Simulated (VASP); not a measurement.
# GdAl8Fe4 (Fmmm) in VASP: single point with PBEsol+D3(BJ)

Aim: the single point of GdAl8Fe4 with PBEsol+D3(BJ).

Program: VASP 6.6.1. These are calculated values, not measurements. Logs are shortened: lines on timing, memory, paths and dates and some standing lists are left out, and cuts for length are marked.

### Step 1. The cell of the first run

The typed cell holds 13 atoms: a = 6.516 Å, b = 6.516 Å, c = 6.518 Å, α = 98.17°, β = 98.17°, γ = 135.69°.

### Step 2. Single point, PBEsol+D3(BJ), collinear spin, ferrimagnetic start

INCAR

```
PREC     = Accurate       # precision mode
ENCUT    = 520            # plane-wave cutoff, eV
EDIFF    = 1E-6           # SCF threshold, eV
ISMEAR   = 0              # smearing method
SIGMA    = 0.1            # smearing width, eV
LREAL    = False          # projectors in reciprocal space
LASPH    = True           # aspherical terms in the spheres
NELM     = 150            # most SCF steps
ALGO     = Normal         # electronic algorithm
ISIF     = 2              # what is computed and relaxed
LWAVE    = False          # write WAVECAR
LCHARG   = True           # write CHGCAR
ISPIN    = 2              # spin polarisation
MAGMOM   = 7 0 0 0 0 0 0 0 0 4 -4 -4 -4 # initial moments
LORBIT   = 11             # projections on sites
LMAXMIX  = 6              # l up to which the mixer works
GGA      = PS             # functional
IVDW     = 12             # dispersion correction
LVHAR    = True         
NBANDS   = 53             # bands
KPAR     = 4
```

KPOINTS

```
Automatic mesh
0
Gamma
  6 6 6
```

POSCAR

```
GdAl8Fe4
1.0
   -4.2670966469      4.2670959235      2.4572476580
    4.2670959235     -4.2670966469      2.4572476580
    4.2691988639      4.2691988639     -2.4572489172
Gd Al Fe
1 8 4
Direct
    0.0000000000      0.0000000000      0.0000000000
    0.3405676963      0.0000644817      0.3406322719
    0.6594323037     -0.0000644817      0.6593677281
   -0.0000644817      0.6594323037      0.6593677281
    0.0000644817      0.3405676963      0.3406322719
    0.2799662533      0.5001189475      0.7800857101
    0.7200337467      0.4998810525      0.2199142899
    0.4998810525      0.7200337467      0.2199142899
    0.5001189475      0.2799662533      0.7800857101
    0.0000000000      0.0000000000      0.5000000000
    0.5000000000      0.5000000000      0.5000000000
    0.0000000000      0.5000000000      0.0000000000
    0.5000000000      0.0000000000      0.0000000000
```

Potentials or basis: VASP PAW PBE potentials, release 64 (Gd, Al, Fe).

On the command line:

```
cat potpaw_PBE.64/Gd/POTCAR potpaw_PBE.64/Al/POTCAR potpaw_PBE.64/Fe/POTCAR > POTCAR
mpirun -np 4 vasp_std > vasp.out
```

OUTCAR:

```text
PREC = Accurate
   ENCUT = 520
   EDIFF = 1E-6
   ISMEAR = 0
   LREAL = False
   LASPH = True
   NELM = 150
   ISIF = 2
   ISPIN = 2
   LORBIT = 11
   GGA = PS
   IVDW = 12
 IVDW          = 12

 ion  position               nearest neighbor table
   1  0.000  0.000  0.000-   2 2.91   3 2.91   4 2.91   5 2.91   9 3.09   6 3.09   7 3.09   8 3.09
                             7 3.09   9 3.09   6 3.09   8 3.09  12 3.26  12 3.26  13 3.26  13 3.26
   2  0.341  0.000  0.341-  11 2.58  10 2.58  12 2.58  13 2.58   7 2.66   7 2.66   3 2.72   8 2.75
                             9 2.75   1 2.91   4 3.12   4 3.12   5 3.12   5 3.12
   3  0.659  1.000  0.659-  11 2.58  10 2.58  12 2.58  13 2.58   6 2.66   6 2.66   2 2.72   9 2.75
                             8 2.75   1 2.91   5 3.12   5 3.12   4 3.12   4 3.12
   4  1.000  0.659  0.659-  11 2.58  10 2.58  13 2.58  12 2.58   9 2.66   9 2.66   5 2.72   6 2.75
                             7 2.75   1 2.91   2 3.12   2 3.12   3 3.12   3 3.12
   5  0.000  0.341  0.341-  11 2.58  10 2.58  13 2.58  12 2.58   8 2.66   8 2.66   4 2.72   7 2.75
                             6 2.75   1 2.91   3 3.12   3 3.12   2 3.12   2 3.12
   6  0.280  0.500  0.780-  12 2.47  13 2.47  10 2.48  11 2.48   8 2.66   9 2.66   3 2.66   3 2.66
                             4 2.75   5 2.75   1 3.09   1 3.09
   7  0.720  0.500  0.220-  12 2.47  13 2.47  10 2.48  11 2.48   9 2.66   8 2.66   2 2.66   2 2.66
                             5 2.75   4 2.75   1 3.09   1 3.09
   8  0.500  0.720  0.220-  13 2.47  12 2.47  10 2.48  11 2.48   6 2.66   7 2.66   5 2.66   5 2.66
                             2 2.75   3 2.75   1 3.09   1 3.09
   9  0.500  0.280  0.780-  13 2.47  12 2.47  10 2.48  11 2.48   7 2.66   6 2.66   4 2.66   4 2.66
                             3 2.75   2 2.75   1 3.09   1 3.09
  10  0.000  0.000  0.500-  11 2.46  11 2.46   9 2.48   7 2.48   8 2.48   6 2.48   2 2.58   3 2.58
                             4 2.58   5 2.58   1 3.26   1 3.26
  11  0.500  0.500  0.500-  10 2.46  10 2.46   8 2.48   9 2.48   6 2.48   7 2.48   4 2.58   5 2.58
                             2 2.58   3 2.58   1 3.26   1 3.26
  12  0.000  0.500  0.000-  13 2.46  13 2.46   6 2.47   7 2.47   8 2.47   9 2.47   3 2.58   2 2.58
                             5 2.58   4 2.58   1 3.26   1 3.26
  13  0.500  0.000  0.000-  12 2.46  12 2.46   8 2.47   9 2.47   6 2.47   7 2.47   4 2.58   5 2.58
                             3 2.58   2 2.58   1 3.26   1 3.26

  LATTYP: Found a face centered orthorhombic cell.
 ALAT       =     4.9144953160
 B/A-ratio  =     2.4558311894
 C/A-ratio  =     2.4570410730

  Lattice vectors:

 A1 = (   8.5362947874,   0.0021022170,  -0.0000012592)
 A2 = (   4.2691981405,   4.2691981405,   2.4572463988)
 A3 = (   4.2670959235,  -4.2670966469,   2.4572476580)

Analysis of symmetry for initial positions (statically):
=====================================================================
 Subroutine PRICEL returns:
 Original cell was already a primitive cell.

 Routine SETGRP: Setting up the symmetry group for a
 face centered orthorhombic supercell.

 Subroutine GETGRP returns: Found  8 space group operations
 (whereof  8 operations were pure point group operations)
 out of a pool of  8 trial point group operations.

The static configuration has the point symmetry D_2h.

Analysis of symmetry for dynamics (positions and initial velocities):
=====================================================================
 Subroutine PRICEL returns:
 Original cell was already a primitive cell.

 Routine SETGRP: Setting up the symmetry group for a
 face centered orthorhombic supercell.

 Subroutine GETGRP returns: Found  8 space group operations
 (whereof  8 operations were pure point group operations)
 out of a pool of  8 trial point group operations.

The dynamic configuration has the point symmetry D_2h.

Analysis of structural, dynamic, and magnetic symmetry:
=====================================================================
 Subroutine PRICEL returns:
 Original cell was already a primitive cell.

 Routine SETGRP: Setting up the symmetry group for a
 face centered orthorhombic supercell.

 Subroutine GETGRP returns: Found  4 space group operations
 (whereof  4 operations were pure point group operations)
 out of a pool of  8 trial point group operations.

The overall configuration has the point symmetry C_2h.

 Subroutine INISYM returns: Found  4 space group operations
 (whereof  4 operations are pure point group operations),
 and found     1 'primitive' translations

----------------------------------------------------------------------------------------

                                     Primitive cell
[... 130 lines left out ...]
   IALGO  =     38    algorithm
   IMIX   =      4    mixing-type and parameters
     AMIX     =   0.40;   BMIX     =  1.00
     AMIX_MAG =   1.60;   BMIX_MAG =  1.00
  volume/ion in A,a.u.               =      13.77        92.95
  Fermi-wavevector in a.u.,A,eV,Ry     =   1.219428  2.304385 20.231927  1.487005
  Thomas-Fermi vector in A             =   2.354680
   LORBIT       =     11    0 simple, 1 ext, 2 COOP (PROOUT), +10 PAW based schemes
   GGA     = PS    functional components
   LHFCALC =     F    Hartree Fock is set to
   AEXX    =    0.0000 exact exchange contribution
   IVDW    =    12    specifies the selected vdW correction
   LEPSILON=     F    determine dielectric tensor
   LRPA    =     F    only Hartree local field effects (RPA)
 spin polarized calculation
 Gauss-broadening in eV      SIGMA  =   0.10
  energy-cutoff  :      520.00
  volume of cell :      179.06
 maximum number of plane-waves:      4849
   NGX = 25   NGY = 25   NGZ = 25

 number of electron      74.0000000 magnetization      -1.0000000

 number of electron      74.0000000 magnetization       6.9800114

 Free energy of the ion-electron system (eV)
  ---------------------------------------------------
  ext. energy  EPLUGINS =         0.00000000
  ---------------------------------------------------
  free energy    TOTEN  =       -86.10309155 eV

  energy without entropy =      -86.07302571  energy(sigma->0) =      -86.08805863

 E-fermi :   7.7110     XC(G=0): -11.6209

 val. band max:        7.6934304004   @ k =  -0.3333   0.3333   0.3333
 cond. band min:       7.7182668906   @ k =  -0.3333  -0.1667   0.3333
 fundamental gap:      0.0248364903
 Fermi energy:         7.7110322267

 spin component 1

 k-point     1 :       0.0000    0.0000    0.0000
  band No.  band energies     occupation
      1     -36.5595      1.00000
      2     -14.0947      1.00000
      3     -14.0873      1.00000
      4     -14.0634      1.00000
      5      -2.8281      1.00000
      6       1.0628      1.00000
[... 1237 lines left out ...]
     48      10.2515      0.00000
     49      10.4444      0.00000

 [... further k-points ...]

 spin component 2

 k-point     1 :       0.0000    0.0000    0.0000
  band No.  band energies     occupation
      1     -33.4521      1.00000
      2     -11.9285      1.00000
      3     -11.9257      1.00000
      4     -11.9052      1.00000
      5      -2.8119      1.00000
      6       1.1114      1.00000
[... 1237 lines left out ...]
     48      10.1375      0.00000
     49      10.7321      0.00000

 [... further k-points ...]

 [bands above 49 left out]

------------------------ aborting loop because EDIFF is reached ----------------------------------------

 Edisp (eV)   -5.06763

 E8    (eV) :    -3.4629

  FORCE on cell =-STRESS in cart. coord.  units (eV):
  Direction    XX          YY          ZZ          XY          YZ          ZX
  --------------------------------------------------------------------------------------
  -------------------------------------------------------------------------------------
  Total       0.18871     0.18871     0.24136     0.00229    -0.00040    -0.00040
  in kB       1.68859     1.68859     2.15969     0.02049    -0.00357    -0.00357
  external pressure =        1.85 kB  Pullay stress =        0.00 kB

 VOLUME and BASIS-vectors are now :
 -----------------------------------------------------------------------------
  energy-cutoff  :      520.00
  volume of cell :      179.06
      direct lattice vectors                 reciprocal lattice vectors
    -4.267096647  4.267095924  2.457247658    -0.000028820  0.117146882  0.203479711
     4.267095924 -4.267096647  2.457247658     0.117146882 -0.000028820  0.203479711
     4.269198864  4.269198864 -2.457248917     0.117118002  0.117118002  0.000000034

 POSITION                                       TOTAL-FORCE (eV/Angst)
 -----------------------------------------------------------------------------------
      0.00000      0.00000      0.00000         0.000000     -0.000000      0.000000
      0.00127      2.90719     -0.00000        -0.000088      0.005440     -0.000103
      4.26793      1.36201      2.45725         0.000088     -0.005440      0.000103
      1.36201      4.26793      2.45725        -0.005440      0.000088      0.000103
      2.90719      0.00127     -0.00000         0.005440     -0.000088     -0.000103
      4.26975      2.39093     -0.00000         0.000008     -0.005142     -0.000143
     -0.00056      1.87827      2.45725        -0.000008      0.005142      0.000143
      1.87827     -0.00056      2.45725         0.005142     -0.000008      0.000143
      2.39093      4.26975     -0.00000        -0.005142      0.000008     -0.000143
      2.13460      2.13460     -1.22862         0.000000     -0.000000      0.000000
      2.13460      2.13460      1.22862         0.000000     -0.000000      0.000000
      2.13355     -2.13355      1.22862         0.000000     -0.000000      0.000000
     -2.13355      2.13355      1.22862        -0.000000     -0.000000      0.000000
 -----------------------------------------------------------------------------------
    total drift:                                0.000000      0.000000     -0.000000

  FREE ENERGIE OF THE ION-ELECTRON SYSTEM (eV)
  ---------------------------------------------------
  free  energy   TOTEN  =       -91.1707238404 eV

  energy  without entropy=      -91.1406579945  energy(sigma->0) =      -91.15569092

 total charge

# of ion       s       p       d       f       tot
--------------------------------------------------
    1        2.034   5.607   0.676   6.978  15.295
    2        0.413   0.407   0.000   0.000   0.821
    3        0.413   0.407   0.000   0.000   0.821
    4        0.413   0.407   0.000   0.000   0.821
    5        0.413   0.407   0.000   0.000   0.821
    6        0.415   0.443   0.000   0.000   0.857
    7        0.415   0.443   0.000   0.000   0.857
    8        0.415   0.443   0.000   0.000   0.857
    9        0.415   0.443   0.000   0.000   0.857
   10        0.473   0.569   6.422   0.000   7.464
   11        0.473   0.569   6.422   0.000   7.464
   12        0.473   0.570   6.421   0.000   7.465
   13        0.473   0.570   6.421   0.000   7.465
--------------------------------------------------
tot          7.239  11.284  26.362   6.978  51.863

 magnetization (x)

# of ion       s       p       d       f       tot
--------------------------------------------------
    1       -0.001  -0.067   0.091   6.787   6.809
    2       -0.002  -0.002   0.000   0.000  -0.004
    3       -0.002  -0.002   0.000   0.000  -0.004
    4       -0.002  -0.002   0.000   0.000  -0.004
    5       -0.002  -0.002   0.000   0.000  -0.004
    6       -0.002  -0.001   0.000   0.000  -0.003
    7       -0.002  -0.001   0.000   0.000  -0.003
    8       -0.002  -0.001   0.000   0.000  -0.003
    9       -0.002  -0.001   0.000   0.000  -0.003
   10        0.004   0.001   1.267   0.000   1.272
   11        0.004   0.001   1.269   0.000   1.273
   12       -0.008  -0.003  -1.290   0.000  -1.301
   13       -0.008  -0.003  -1.290   0.000  -1.301
--------------------------------------------------
tot         -0.025  -0.083   0.046   6.787   6.725
```

Run time: 14 min. Hardware: 4 MPI ranks of Intel Xeon 6975P-C (Granite Rapids), shared host; peak memory 1.1 GiB.

What came out:

- Free energy: -91.1707 eV
- Pressure: 0.2 GPa
- Largest force: 0.005 eV/Å
- Net moment: 6.98 μB per cell
- Site moments: Gd +6.81; Al -0.00; Fe +1.27, -1.30 (each value once) μB
- Valence electrons inside the program's atomic spheres: Gd 15.29; Al 0.82, 0.86 (each value once); Fe 7.46
- Dispersion energy per atom: -0.390 eV

Forces in eV/Å, atoms in the order of the input:
```
Gd   0.000  0.000  0.000
Al   0.000  0.005  0.000
Al   0.000 -0.005  0.000
Al  -0.005  0.000  0.000
Al   0.005  0.000  0.000
Al   0.000 -0.005  0.000
Al   0.000  0.005  0.000
Al   0.005  0.000  0.000
Al  -0.005  0.000  0.000
Fe   0.000  0.000  0.000
Fe   0.000  0.000  0.000
Fe   0.000  0.000  0.000
Fe   0.000  0.000  0.000
```

Caveat: the PAW data sets were made with another functional, which shifts forces and pressure a little; spin-orbit coupling is left out, which moves the levels of the heavy elements; semilocal functionals describe open f shells poorly, which spoils levels, moments and volumes.
